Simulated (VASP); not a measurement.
# VReSi (I4mm) in VASP: single point with PBE

Aim: the single point of VReSi with PBE.

Everything below comes from runs of VASP 6.6.1. Logs are shortened: lines on timing, memory, paths and dates and some standing lists are left out, and cuts for length are marked.

## (1) The cell of the first run

Symmetry: I4mm, No. 107, tetragonal system. Conventional cell: a = 3.076 Å, b = 3.076 Å, c = 8.487 Å, α = 90.00°, β = 90.00°, γ = 90.00°. Within 3.4 Å of V (site symmetry 4mm) lie 5 Re at 2.58 to 2.85 Å and 5 Si at 2.61 to 2.81 Å and 4 V at 3.08 Å. Within 3.4 Å of Si (site symmetry 4mm) lie 5 Re at 2.59 to 2.83 Å and 5 V at 2.61 to 2.81 Å and 4 Si at 3.08 Å. Re (site symmetry 4mm) has 5 V at 2.58 to 2.85 Å and 5 Si at 2.59 to 2.83 Å and 4 Re at 3.08 Å within 3.4 Å.

## (2) Single point, PBE

INCAR reads:

```
SYSTEM = VReSi
ALGO = Normal
EDIFF = 1E-6
ENCUT = 520
GGA = PE
ISIF = 2
ISMEAR = 0
LASPH = .TRUE.
LCHARG = .FALSE.
LREAL = .FALSE.
LWAVE = .FALSE.
NBANDS = 19
NELM = 100
PREC = Accurate
SIGMA = 0.1
```

KPOINTS reads:

```
k-points
0
G
  20 20 20
  0 0 0
```

POSCAR reads:

```
VReSi
1.0
   -1.5379548171      1.5379548171      4.2435025073
    1.5379548171     -1.5379548171      4.2435025073
    1.5379548171      1.5379548171     -4.2435025073
V Si Re
1 1 1
Direct
    0.6650002819      0.6650002819      0.0000000000
    0.3341764140      0.3341764140      0.0000000000
    1.0008233141      1.0008233141      0.0000000000
```

Potentials or basis: VASP PAW PBE potentials, release 64 (V_sv, Si, Re).

Run with:

```
> cat potpaw_PBE.64/V_sv/POTCAR potpaw_PBE.64/Si/POTCAR potpaw_PBE.64/Re/POTCAR > POTCAR
> mpirun -np 1 vasp_std > vasp.out
```

OUTCAR:

```text
SYSTEM = VReSi
   EDIFF = 1E-6
   ENCUT = 520
   GGA = PE
   ISIF = 2
   ISMEAR = 0
   LASPH = .TRUE.
   LREAL = .FALSE.
   NELM = 100
   PREC = Accurate

 ion  position               nearest neighbor table
   1  0.665  0.665  0.000-   3 2.58   3 2.58   3 2.58   3 2.58   2 2.61   2 2.61   2 2.61   2 2.61
                             2 2.81   3 2.85
   2  0.334  0.334  0.000-   3 2.59   3 2.59   3 2.59   3 2.59   1 2.61   1 2.61   1 2.61   1 2.61
                             1 2.81   3 2.83
   3  0.001  0.001  0.000-   1 2.58   1 2.58   1 2.58   1 2.58   2 2.59   2 2.59   2 2.59   2 2.59
                             2 2.83   1 2.85

  LATTYP: Found a body centered tetragonal cell.
 ALAT       =     3.0759096342
 C/A-ratio  =     2.7591854196

  Lattice vectors:

 A1 = (  -1.5379548171,   1.5379548171,   4.2435025073)
 A2 = (   1.5379548171,  -1.5379548171,   4.2435025073)
 A3 = (   1.5379548171,   1.5379548171,  -4.2435025073)

Analysis of symmetry for initial positions (statically):
=====================================================================
 Subroutine PRICEL returns:
 Original cell was already a primitive cell.

 Routine SETGRP: Setting up the symmetry group for a
 body centered tetragonal supercell.

 Subroutine GETGRP returns: Found  8 space group operations
 (whereof  8 operations were pure point group operations)
 out of a pool of 16 trial point group operations.

The static configuration has the point symmetry C_4v.

Analysis of symmetry for dynamics (positions and initial velocities):
=====================================================================
 Subroutine PRICEL returns:
 Original cell was already a primitive cell.

 Routine SETGRP: Setting up the symmetry group for a
 body centered tetragonal supercell.

 Subroutine GETGRP returns: Found  8 space group operations
 (whereof  8 operations were pure point group operations)
 out of a pool of 16 trial point group operations.

The dynamic configuration has the point symmetry C_4v.

 Subroutine INISYM returns: Found  8 space group operations
 (whereof  8 operations are pure point group operations),
 and found     1 'primitive' translations

----------------------------------------------------------------------------------------

                                     Primitive cell

  volume of cell :      40.1487

  direct lattice vectors                    reciprocal lattice vectors
    -1.537954817  1.537954817  4.243502507     0.000000000  0.325107080  0.117827196
     1.537954817 -1.537954817  4.243502507     0.325107080  0.000000000  0.117827196
     1.537954817  1.537954817 -4.243502507     0.325107080  0.325107080  0.000000000

  length of vectors
     4.768429885  4.768429885  4.768429885     0.345800320  0.345800320  0.459770842

  position of ions in fractional coordinates (direct lattice)
     0.665000282  0.665000282  0.000000000
     0.334176414  0.334176414  0.000000000
     0.000823314  0.000823314  0.000000000

  ion indices of the primitive-cell ions
   primitive index   ion index
                 1           1
                 2           2
                 3           3

----------------------------------------------------------------------------------------

 KPOINTS: k-points

Automatic generation of k-mesh.
 Grid dimensions read from file:
 generate k-points for:   20   20   20

 Generating k-lattice:

  Cartesian coordinates                     Fractional coordinates (reciprocal lattice)
     0.000000000  0.016255354  0.005891360     0.050000000  0.000000000 -0.000000000
     0.016255354  0.000000000  0.005891360     0.000000000  0.050000000 -0.000000000
     0.016255354  0.016255354  0.000000000     0.000000000  0.000000000  0.050000000

  Length of vectors
     0.017290016  0.017290016  0.022988542

  Shift w.r.t. Gamma in fractional coordinates (k-lattice)
     0.000000000  0.000000000  0.000000000

 Subroutine IBZKPT returns following result:
 ===========================================

 Found    641 irreducible k-points:

 Following reciprocal coordinates:
            Coordinates               Weight
  0.000000  0.000000  0.000000      1.000000
  0.050000  0.000000  0.000000      8.000000
  0.100000  0.000000  0.000000      8.000000
  0.150000  0.000000 -0.000000      8.000000
  0.200000  0.000000  0.000000      8.000000
  0.250000  0.000000 -0.000000      8.000000
[... 16 lines left out ...]
 -0.400000  0.050000  0.000000     16.000000
 -0.350000  0.050000  0.000000     16.000000
 [... further k-points ...]
   k-points           NKPTS =    641   k-points in BZ     NKDIM =    641   number of bands    NBANDS=     19
   number of dos      NEDOS =    301   number of ions     NIONS =      3
   total plane-waves  NPLWV =  46656
   dimension x,y,z NGX =    36 NGY =   36 NGZ =   36
   dimension x,y,z NGXF=    72 NGYF=   72 NGZF=   72
   ions per type =               1   1   1
   NGX,Y,Z   is equivalent  to a cutoff of  12.55, 12.55, 12.55 a.u.
   NGXF,Y,Z  is equivalent  to a cutoff of  25.10, 25.10, 25.10 a.u.
 SYSTEM =  VReSi
   PREC   = accura    normal or accurate (medium, high low for compatibility)
   ISTART =      0    job   : 0-new  1-cont  2-samecut
   ICHARG =      2    charge: 1-file 2-atom 10-const
   ISPIN  =      1    spin polarized calculation?
   LNONCOLLINEAR =      F non collinear calculations
   LSORBIT =      F    spin-orbit coupling
   LASPH  =      T    aspherical Exc in radial PAW
   ENCUT  =  520.0 eV  38.22 Ry    6.18 a.u.   8.87  8.87  8.87*2*pi/ulx,y,z
   NELM   =    100;   NELMIN=  2; NELMDL= -5     # of ELM steps
   EDIFF  = 0.1E-05   stopping-criterion for ELM
   LREAL  =      F    real-space projection
   EDIFFG = 0.1E-04   stopping-criterion for IOM
   NSW    =      0    number of steps for IOM
   IBRION =     -1    ionic relax: 0-MD 1-quasi-New 2-CG
   NFREE  =      0    steps in history (QN), initial steepest desc. (CG)
   ISIF   =      2    stress and relaxation
   ISYM   =      2    0-nonsym 1-usesym 2-fastsym
   POTIM  = 0.5000    time-step for ionic-motion
   TEBEG  =    0.0;   TEEND  =   0.0 temperature during run
   PSTRESS=    0.0 pullay stress
   NELECT =      24.0000    total number of electrons
   NUPDOWN=      -1.0000    fix difference up-down
   EMIN   =  10.00;   EMAX   =-10.00  energy-range for DOS
   EFERMI =   0.00;   METHOD = LEGACY
   ISMEAR =     0;   SIGMA  =   0.10  broadening in eV -4-tet -1-fermi 0-gaus
   EFERMI_NEDOS =   21; number of points for ismear=-14 and -15
   IALGO  =     38    algorithm
   IMIX   =      4    mixing-type and parameters
     AMIX     =   0.40;   BMIX     =  1.00
     AMIX_MAG =   1.60;   BMIX_MAG =  1.00
  volume/ion in A,a.u.               =      13.38        90.31
  Fermi-wavevector in a.u.,A,eV,Ry     =   1.379075  2.606075 25.876230  1.901849
  Thomas-Fermi vector in A             =   2.504078
   LORBIT       =      0    0 simple, 1 ext, 2 COOP (PROOUT), +10 PAW based schemes
   GGA     = PE    functional components
   LHFCALC =     F    Hartree Fock is set to
   AEXX    =    0.0000 exact exchange contribution
   IVDW    =     0    specifies the selected vdW correction
   LEPSILON=     F    determine dielectric tensor
   LRPA    =     F    only Hartree local field effects (RPA)
 non-spin polarized calculation
 Gauss-broadening in eV      SIGMA  =   0.10
  energy-cutoff  :      520.00
  volume of cell :       40.15
 maximum number of plane-waves:      1096
   NGX = 17   NGY = 17   NGZ = 17

 number of electron      23.9999999 magnetization

 Free energy of the ion-electron system (eV)
  ---------------------------------------------------
  ext. energy  EPLUGINS =         0.00000000
  ---------------------------------------------------
  free energy    TOTEN  =       -27.77319741 eV

  energy without entropy =      -27.76377159  energy(sigma->0) =      -27.76848450

 E-fermi :  10.2579     XC(G=0): -12.9171

 val. band max:       10.2557789817   @ k =  -0.4000  -0.4000   0.4000
 cond. band min:      10.2604628030   @ k =   0.3000   0.1000   0.1000
 fundamental gap:      0.0046838213
 Fermi energy:        10.2578924977

 k-point     1 :       0.0000    0.0000    0.0000
  band No.  band energies     occupation
      1     -53.8588      2.00000
      2     -27.7103      2.00000
      3     -27.7103      2.00000
      4     -27.6868      2.00000
      5      -1.8309      2.00000
      6       4.2283      2.00000
[... 11 lines left out ...]
     18      17.2849      0.00000
     19      17.2860      0.00000

 k-point     2 :       0.0500    0.0000    0.0000
  band No.  band energies     occupation
      1     -53.8585      2.00000
      2     -27.7136      2.00000
      3     -27.7100      2.00000
      4     -27.6864      2.00000
      5      -1.7816      2.00000
      6       4.2524      2.00000
[... 11 lines left out ...]
     18      16.8775      0.00000
     19      17.2204      0.00000

 k-point     3 :       0.1000    0.0000    0.0000
  band No.  band energies     occupation
      1     -53.8576      2.00000
      2     -27.7234      2.00000
      3     -27.7094      2.00000
      4     -27.6853      2.00000
      5      -1.6352      2.00000
      6       4.3196      2.00000
[... 11 lines left out ...]
     18      16.1998      0.00000
     19      17.0703      0.00000

 k-point     4 :       0.1500    0.0000   -0.0000
  band No.  band energies     occupation
      1     -53.8562      2.00000
      2     -27.7385      2.00000
      3     -27.7084      2.00000
      4     -27.6834      2.00000
      5      -1.3970      2.00000
      6       4.4147      2.00000
[... 407 lines left out ...]
     18      15.7127      0.00000
     19      16.7519      0.00000

 k-point    23 :      -0.4000    0.0500    0.0000
  band No.  band energies     occupation
      1     -53.8473      2.00000
      2     -27.8325      2.00000
      3     -27.7054      2.00000
      4     -27.6714      2.00000
      5       0.6920      2.00000
      6       3.6685      2.00000
[... 11 lines left out ...]
     18      15.6317      0.00000
     19      16.6260      0.00000

 k-point    24 :      -0.3500    0.0500    0.0000
  band No.  band energies     occupation
      1     -53.8486      2.00000
      2     -27.8177      2.00000
      3     -27.7065      2.00000
      4     -27.6732      2.00000
      5       0.2278      2.00000
      6       4.0753      2.00000
[... 11 lines left out ...]
     18      15.5528      0.00000
     19      16.5433      0.00000

 [... further k-points ...]

------------------------ aborting loop because EDIFF is reached ----------------------------------------

  FORCE on cell =-STRESS in cart. coord.  units (eV):
  Direction    XX          YY          ZZ          XY          YZ          ZX
  --------------------------------------------------------------------------------------
  -------------------------------------------------------------------------------------
  Total        0.0826813      0.0826813      0.1141747      0.0000000      0.0000000      0.0000000
  in kB        3.2994868      3.2994868      4.5562639      0.0000000      0.0000000      0.0000000
  external PRESSURE =       3.7184125 kB  Pullay stress =       0.0000000 kB

 VOLUME and BASIS-vectors are now :
 -----------------------------------------------------------------------------
  energy-cutoff  :      520.00
  volume of cell :       40.15
      direct lattice vectors                 reciprocal lattice vectors
    -1.537954817  1.537954817  4.243502507     0.000000000  0.325107080  0.117827196
     1.537954817 -1.537954817  4.243502507     0.325107080  0.000000000  0.117827196
     1.537954817  1.537954817 -4.243502507     0.325107080  0.325107080  0.000000000

 POSITION                                       TOTAL-FORCE (eV/Angst)
 -----------------------------------------------------------------------------------
      0.00000      0.00000      5.64386        -0.000000     -0.000000      0.000588
      0.00000      0.00000      2.83616         0.000000      0.000000     -0.017241
      0.00000      0.00000      0.00699        -0.000000     -0.000000      0.016653
 -----------------------------------------------------------------------------------
    total drift:                               -0.000000     -0.000000     -0.000289

  FREE ENERGIE OF THE ION-ELECTRON SYSTEM (eV)
  ---------------------------------------------------
  free  energy   TOTEN  =       -27.7731974076 eV

  energy  without entropy=      -27.7637715918  energy(sigma->0) =      -27.76848450
```

Run time: 13 min. Hardware: 1 thread of Intel Xeon Platinum 8488C (Sapphire Rapids), shared host; peak memory 0.66 GiB.

Results:

```yaml
Free_energy: -27.7732 eV
Pressure: 0.4 GPa
Largest_force: 0.017 eV/Å
Band_gap_on_the_k_mesh: zero (bands 12 and 13 overlap by 1.33 eV)
```

Forces on the atoms (eV/Å):
```
V    0.000  0.000  0.001
Si   0.000  0.000 -0.017
Re   0.000  0.000  0.017
```

Caveat: spin-orbit coupling is left out, which moves the levels of the heavy elements.
